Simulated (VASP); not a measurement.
# Ta2Mo3 in VASP: notebook

Aim: see how the results for Ta2Mo3 move with the level of theory and the settings. Levels: RPBE, PBE+D3(BJ). Tasks: relaxation of the atoms.

Everything below comes from runs of VASP 6.6.1. Logs are shortened: lines on timing, memory, paths and dates and some standing lists are left out, and cuts for length are marked.

### Step 1. The undisturbed slab

The cell holds a slab with vacuum, 5 atoms: a = 2.831 Å, b = 2.831 Å, c = 23.920 Å, α = 90.00°, β = 90.00°, γ = 110.71°.

### Step 2. Relaxation of the atoms, RPBE (the (0 0 1) slab of TaMo, cut from the database cell, not relaxed)

INCAR reads:

```
SYSTEM = Ta2Mo3
ALGO = Normal
DIPOL = 0.5 0.5 0.500
EDIFF = 1E-6
EDIFFG = -0.005
ENCUT = 520
GGA = RP
IBRION = 2
IDIPOL = 3
ISIF = 2
ISMEAR = 0
LASPH = .True.
LCHARG = .False.
LDIPOL = .True.
LREAL = .False.
LWAVE = .False.
NELM = 80
NSW = 40
PREC = Accurate
SIGMA = 0.05
```

KPOINTS reads:

```
k-points
0
Gamma
  10 10 1
  0 0 0
```

POSCAR reads:

```
Ta2Mo3
1.0
    2.8314752416      0.0000000000      0.0000000000
   -1.0012210033      2.6485483848      0.0000000000
    0.0000000000      0.0000000000     23.9199779266
Mo Ta
3 2
Selective dynamics
Direct
    0.0000000000      0.0000000000      0.3135454398  F F F
    0.0000000000      0.0000000000      0.5000000000  T T T
    0.0000000000      0.0000000000      0.6864545602  T T T
    0.5000000000      0.5000000000      0.4067727199  F F F
    0.5000000000      0.5000000000      0.5932272801  T T T
```

Potentials or basis: VASP PAW PBE potentials, release 64 (Mo_sv, Ta_pv).

The run is started by

```
> cat potpaw_PBE.64/Mo_sv/POTCAR potpaw_PBE.64/Ta_pv/POTCAR > POTCAR
> mpirun -np 1 vasp_std > vasp.out
```

OUTCAR:

```text
SYSTEM = Ta2Mo3
   EDIFF = 1E-6
   EDIFFG = -0.005
   ENCUT = 520
   GGA = RP
   IBRION = 2
   ISIF = 2
   ISMEAR = 0
   LASPH = .True.
   LREAL = .False.
   NELM = 80
   NSW = 40
   PREC = Accurate

 ion  position               nearest neighbor table
   1  0.000  0.000  0.314-   4 2.75   4 2.75   4 3.22   4 3.22
   2  0.000  0.000  0.500-   4 2.75   5 2.75   4 2.75   5 2.75   4 3.22   5 3.22   4 3.22   5 3.22

   3  0.000  0.000  0.686-   5 2.75   5 2.75   5 3.22   5 3.22
   4  0.500  0.500  0.407-   1 2.75   1 2.75   2 2.75   2 2.75   1 3.22   1 3.22   2 3.22   2 3.22

   5  0.500  0.500  0.593-   3 2.75   3 2.75   2 2.75   2 2.75   3 3.22   3 3.22   2 3.22   2 3.22

  LATTYP: Found a base centered orthorhombic cell.
 ALAT       =     3.2194159600
 B/A-ratio  =     1.4470931575
 C/A-ratio  =     7.4299122027

  Lattice vectors:

 A1 = (   2.8314752416,   0.0000000000,   0.0000000000)
 A2 = (  -1.0012210033,   2.6485483848,   0.0000000000)
 A3 = (   0.0000000000,   0.0000000000,  23.9199779266)

Analysis of symmetry for initial positions (statically):
=====================================================================
 Subroutine PRICEL returns:
 Original cell was already a primitive cell.

 Routine SETGRP: Setting up the symmetry group for a
 base centered orthorhombic supercell.

 Subroutine GETGRP returns: Found  8 space group operations
 (whereof  8 operations were pure point group operations)
 out of a pool of  8 trial point group operations.

The static configuration has the point symmetry D_2h.

Analysis of symmetry for dynamics (positions and initial velocities):
=====================================================================
 Subroutine PRICEL returns:
 Original cell was already a primitive cell.

 Routine SETGRP: Setting up the symmetry group for a
 base centered orthorhombic supercell.

 Subroutine GETGRP returns: Found  8 space group operations
 (whereof  8 operations were pure point group operations)
 out of a pool of  8 trial point group operations.

The dynamic configuration has the point symmetry D_2h.

Analysis of constrained symmetry for selective dynamics:
=====================================================================
 Subroutine PRICEL returns:
 Original cell was already a primitive cell.

 Routine SETGRP: Setting up the symmetry group for a
 base centered orthorhombic supercell.

 Subroutine GETGRP returns: Found  4 space group operations
 (whereof  4 operations were pure point group operations)
 out of a pool of  8 trial point group operations.

The constrained configuration has the point symmetry C_2v.

 Subroutine INISYM returns: Found  4 space group operations
 (whereof  4 operations are pure point group operations),
 and found     1 'primitive' translations

----------------------------------------------------------------------------------------

                                     Primitive cell

  volume of cell :     179.3831

  direct lattice vectors                    reciprocal lattice vectors
     2.831475242  0.000000000  0.000000000     0.353172786  0.133508609  0.000000000
    -1.001221003  2.648548385  0.000000000     0.000000000  0.377565313  0.000000000
     0.000000000  0.000000000 23.919977927     0.000000000  0.000000000  0.041806059

  length of vectors
     2.831475242  2.831475242 23.919977927     0.377565313  0.377565313  0.041806059

  position of ions in fractional coordinates (direct lattice)
     0.000000000  0.000000000  0.313545440
     0.000000000  0.000000000  0.500000000
     0.000000000  0.000000000  0.686454560
     0.500000000  0.500000000  0.406772720
     0.500000000  0.500000000  0.593227280

  ion indices of the primitive-cell ions
   primitive index   ion index
                 1           1
                 2           2
                 3           3
                 4           4
                 5           5

[... 58 lines left out ...]
   ions per type =               3   2
   NGX,Y,Z   is equivalent  to a cutoff of  14.09, 14.09, 12.51 a.u.
   NGXF,Y,Z  is equivalent  to a cutoff of  28.18, 28.18, 25.02 a.u.
 SYSTEM =  Ta2Mo3
   PREC   = accura    normal or accurate (medium, high low for compatibility)
   ISTART =      0    job   : 0-new  1-cont  2-samecut
   ICHARG =      2    charge: 1-file 2-atom 10-const
   ISPIN  =      1    spin polarized calculation?
   LNONCOLLINEAR =      F non collinear calculations
   LSORBIT =      F    spin-orbit coupling
   LASPH  =      T    aspherical Exc in radial PAW
   ENCUT  =  520.0 eV  38.22 Ry    6.18 a.u.   5.26  5.26 44.48*2*pi/ulx,y,z
   NELM   =     80;   NELMIN=  2; NELMDL= -5     # of ELM steps
   EDIFF  = 0.1E-05   stopping-criterion for ELM
   LREAL  =      F    real-space projection
   EDIFFG = -.5E-02   stopping-criterion for IOM
   NSW    =     40    number of steps for IOM
   IBRION =      2    ionic relax: 0-MD 1-quasi-New 2-CG
   NFREE  =      1    steps in history (QN), initial steepest desc. (CG)
   ISIF   =      2    stress and relaxation
   ISYM   =      2    0-nonsym 1-usesym 2-fastsym
   POTIM  = 0.5000    time-step for ionic-motion
   TEBEG  =    0.0;   TEEND  =   0.0 temperature during run
   PSTRESS=    0.0 pullay stress
   NELECT =      64.0000    total number of electrons
   NUPDOWN=      -1.0000    fix difference up-down
   EMIN   =  10.00;   EMAX   =-10.00  energy-range for DOS
   EFERMI =   0.00;   METHOD = LEGACY
   ISMEAR =     0;   SIGMA  =   0.05  broadening in eV -4-tet -1-fermi 0-gaus
   EFERMI_NEDOS =   21; number of points for ismear=-14 and -15
   IALGO  =     38    algorithm
   IMIX   =      4    mixing-type and parameters
     AMIX     =   0.40;   BMIX     =  1.00
     AMIX_MAG =   1.60;   BMIX_MAG =  1.00
  volume/ion in A,a.u.               =      35.88       242.11
  Fermi-wavevector in a.u.,A,eV,Ry     =   1.161113  2.194185 18.343136  1.348182
  Thomas-Fermi vector in A             =   2.297688
   LORBIT       =      0    0 simple, 1 ext, 2 COOP (PROOUT), +10 PAW based schemes
   GGA     = RP    functional components
   LHFCALC =     F    Hartree Fock is set to
   AEXX    =    0.0000 exact exchange contribution
   IVDW    =     0    specifies the selected vdW correction
   LEPSILON=     F    determine dielectric tensor
   LRPA    =     F    only Hartree local field effects (RPA)
 conjugate gradient relaxation of ions
 non-spin polarized calculation
 Gauss-broadening in eV      SIGMA  =   0.05
  energy-cutoff  :      520.00
  volume of cell :      179.38
 maximum number of plane-waves:      4864
 NGX is ok and might be reduce to    24
   NGX = 11   NGY = 11   NGZ = 89

--------------------------------------- Ionic step        1  -------------------------------------------

 number of electron      64.0000011 magnetization

 Free energy of the ion-electron system (eV)
  ---------------------------------------------------
  ext. energy  EPLUGINS =         0.00000000
  ---------------------------------------------------
  free energy    TOTEN  =       -51.70262942 eV

  energy without entropy =      -51.69564531  energy(sigma->0) =      -51.69913737

------------------------ aborting loop because EDIFF is reached ----------------------------------------

  FORCE on cell =-STRESS in cart. coord.  units (eV):
  Direction    XX          YY          ZZ          XY          YZ          ZX
  --------------------------------------------------------------------------------------
  -------------------------------------------------------------------------------------
  Total       -2.5490090     -2.2356703      0.0323427      0.4144403      0.0000000      0.0000000
  in kB      -22.7667218    -19.9681068      0.2888715      3.7016140      0.0000000      0.0000000
  external PRESSURE =     -14.1486524 kB  Pullay stress =       0.0000000 kB
[... 98 lines left out ...]
  FREE ENERGIE OF THE ION-ELECTRON SYSTEM (eV)
  ---------------------------------------------------
  free  energy   TOTEN  =       -51.7187140488 eV

  energy  without entropy=      -51.7129650927  energy(sigma->0) =      -51.71583957

 vacuum level on the upper side and lower side of the slab       (xc-potential included)        -0.021         0.007

[... ionic steps 4 to 10 ...]

--------------------------------------- Ionic step       11  -------------------------------------------

 number of electron      64.0000002 magnetization

------------------------ aborting loop because EDIFF is reached ----------------------------------------
[... 28 lines left out ...]
  FREE ENERGIE OF THE ION-ELECTRON SYSTEM (eV)
  ---------------------------------------------------
  free  energy   TOTEN  =       -51.7258037720 eV

  energy  without entropy=      -51.7199079938  energy(sigma->0) =      -51.72285588

 dipolmoment           0.000000      0.000000      0.000028 electrons x Angstroem

--------------------------------------- Ionic step       12  -------------------------------------------

 number of electron      64.0000003 magnetization

------------------------ aborting loop because EDIFF is reached ----------------------------------------
[... 34 lines left out ...]
--------------------------------------- Ionic step       13  -------------------------------------------

 number of electron      64.0000003 magnetization

 dipolmoment           0.000000      0.000000     -0.001328 electrons x Angstroem

 Free energy of the ion-electron system (eV)
  ---------------------------------------------------
  ext. energy  EPLUGINS =         0.00000000
  ---------------------------------------------------
  free energy    TOTEN  =       -51.72583490 eV

  energy without entropy =      -51.71996323  energy(sigma->0) =      -51.72289906

 E-fermi :   2.1162     XC(G=0):  -6.9144

 val. band max:        2.1016540247   @ k =  -0.1000   0.1000   0.0000
 cond. band min:       2.1316636085   @ k =   0.1000   0.1000   0.0000
 fundamental gap:      0.0300095838
 Fermi energy:         2.1161900748

 k-point     1 :       0.0000    0.0000    0.0000
  band No.  band energies     occupation
      1     -58.6206      2.00000
      2     -58.5953      2.00000
      3     -58.4522      2.00000
      4     -32.9659      2.00000
      5     -32.9046      2.00000
      6     -32.6650      2.00000
[... 973 lines left out ...]
     37       4.6457      0.00000
     38       5.1684      0.00000

 [... further k-points ...]

------------------------ aborting loop because EDIFF is reached ----------------------------------------

 vacuum level on the upper side and lower side of the slab       (xc-potential included)        -0.080        -0.055

  FORCE on cell =-STRESS in cart. coord.  units (eV):
  Direction    XX          YY          ZZ          XY          YZ          ZX
  --------------------------------------------------------------------------------------
  -------------------------------------------------------------------------------------
  Total       -2.6910524     -2.3870635     -0.7600126      0.4020736      0.0000000      0.0000000
  in kB      -24.0353958    -21.3202899     -6.7881265      3.5911599      0.0000000      0.0000000
  external PRESSURE =     -17.3812708 kB  Pullay stress =       0.0000000 kB
[... 20 lines left out ...]
  FREE ENERGIE OF THE ION-ELECTRON SYSTEM (eV)
  ---------------------------------------------------
  free  energy   TOTEN  =       -51.7258349013 eV

  energy  without entropy=      -51.7199632279  energy(sigma->0) =      -51.72289906

 reached required accuracy - stopping structural energy minimisation

 vacuum level on the upper side and lower side of the slab         6.374         6.400
```

Run time: 17 min. Hardware: 1 thread of Intel Xeon 6975P-C (Granite Rapids), shared host; peak memory 0.43 GiB.

What came out:

* Free energy: -51.7258 eV
* Energy gained by relaxing: 4.6 meV/atom
* Ionic steps: 13
* Band gap on the k mesh: none (metal or under the smearing width)

Step by step:
```csv
step,energy change (eV),largest force (eV/Å),pressure (GPa)
1,0.0000,0.6196,-1.41
2,-0.0149,0.6039,-1.23
3,-0.0161,0.5989,-1.15
4,-0.0181,0.5301,-1.16
5,-0.0190,0.4538,-1.17
6,-0.0201,0.4373,-1.25
7,-0.0223,0.3900,-1.52
8,-0.0217,0.3380,-2.03
9,-0.0228,0.3499,-1.74
10,-0.0227,0.3428,-1.75
11,-0.0232,0.3474,-1.75
12,-0.0232,0.3332,-1.74
13,-0.0232,0.3351,-1.74
```

Final structure:
```
CELL_PARAMETERS angstrom
2.83148 0.00000 0.00000
-1.00122 2.64855 0.00000
0.00000 0.00000 23.91998
ATOMIC_POSITIONS crystal
Mo 0.00000 0.00000 0.31355
Mo 0.00000 0.00000 0.50183
Mo 0.00000 0.00000 0.68812
Ta 0.50000 0.50000 0.40677
Ta 0.50000 0.50000 0.59719
```

Caveat: the PAW data sets were made with another functional, which shifts forces and pressure a little.

### Step 3. Relaxation of the atoms, PBE+D3(BJ) (the (0 0 1) slab of TaMo, cut from the database cell, not relaxed)

INCAR reads:

```
PREC = Accurate
ENCUT = 520
EDIFF = 1E-6
ISMEAR = 0
SIGMA = 0.05
LREAL = F
LASPH = T
NELM = 60
ALGO = Normal
ISIF = 2
LWAVE = F
LCHARG = F
LDIPOL = T
IDIPOL = 3
DIPOL = 0.5 0.5 0.500
GGA = PE
IVDW = 12
IBRION = 2
NSW = 40
EDIFFG = -0.01
```

KPOINTS reads:

```
Automatic mesh
0
Gamma
  10 10 1
```

POSCAR is that of step 2.

Potentials or basis: VASP PAW PBE potentials, release 64 (Mo_sv, Ta_pv).

The run is started by

```
> cat potpaw_PBE.64/Mo_sv/POTCAR potpaw_PBE.64/Ta_pv/POTCAR > POTCAR
> mpirun -np 1 vasp_std > vasp.out
```

It took 16 min on 1 thread of Intel Xeon 6975P-C (Granite Rapids), shared host; peak memory 0.44 GiB.

Results (log left out):

| Item | Value |
| --- | --- |
| Free energy | -56.9340 eV |
| Energy gained by relaxing | 6.4 meV/atom |
| Ionic steps | 12 |
| Band gap on the k mesh | none (metal or under the smearing width) |
| Dispersion energy per atom | -0.535 eV |

Step by step:
```
step  energy change (eV)  largest force (eV/Å)  pressure (GPa)
   1              0.0000                0.6307           -5.19
   2             -0.0216                0.6228           -4.84
   3             -0.0241                0.6178           -4.65
   4             -0.0270                0.6235           -4.54
   5             -0.0276                0.6273           -4.46
   6             -0.0287                0.6250           -4.41
   7             -0.0309                0.6163           -4.26
   8             -0.0305                0.6506           -3.95
   9             -0.0316                0.6075           -4.13
  10             -0.0322                0.6091           -3.99
  11             -0.0322                0.6051           -4.01
  12             -0.0322                0.5995           -3.98
```

Final structure:
```
CELL_PARAMETERS angstrom
2.83148 0.00000 0.00000
-1.00122 2.64855 0.00000
0.00000 0.00000 23.91998
ATOMIC_POSITIONS crystal
Mo 0.00000 0.00000 0.31355
Mo 0.00000 0.00000 0.49935
Mo 0.00000 0.00000 0.68178
Ta 0.50000 0.50000 0.40677
Ta 0.50000 0.50000 0.59241
```

Levels at points of the mesh, in eV from the Fermi level:
```tsv
k point	band 28	band 29	band 30	band 31	band 32	band 33	band 34	band 35	band 36	band 37
(0.00, 0.00, 0.00)	-0.72	-0.36	-0.34	-0.30	0.11	0.14	0.53	0.70	1.31	1.43
(0.50, 0.00, 0.00)	-1.86	-0.97	-0.16	0.39	1.14	1.57	1.85	2.02	2.32	2.37
(0.50, 0.50, 0.00)	-1.19	-0.60	-0.03	0.78	1.49	1.50	2.31	2.63	2.84	2.87
```

Spin-orbit coupling is left out, which matters for the levels of Ta.
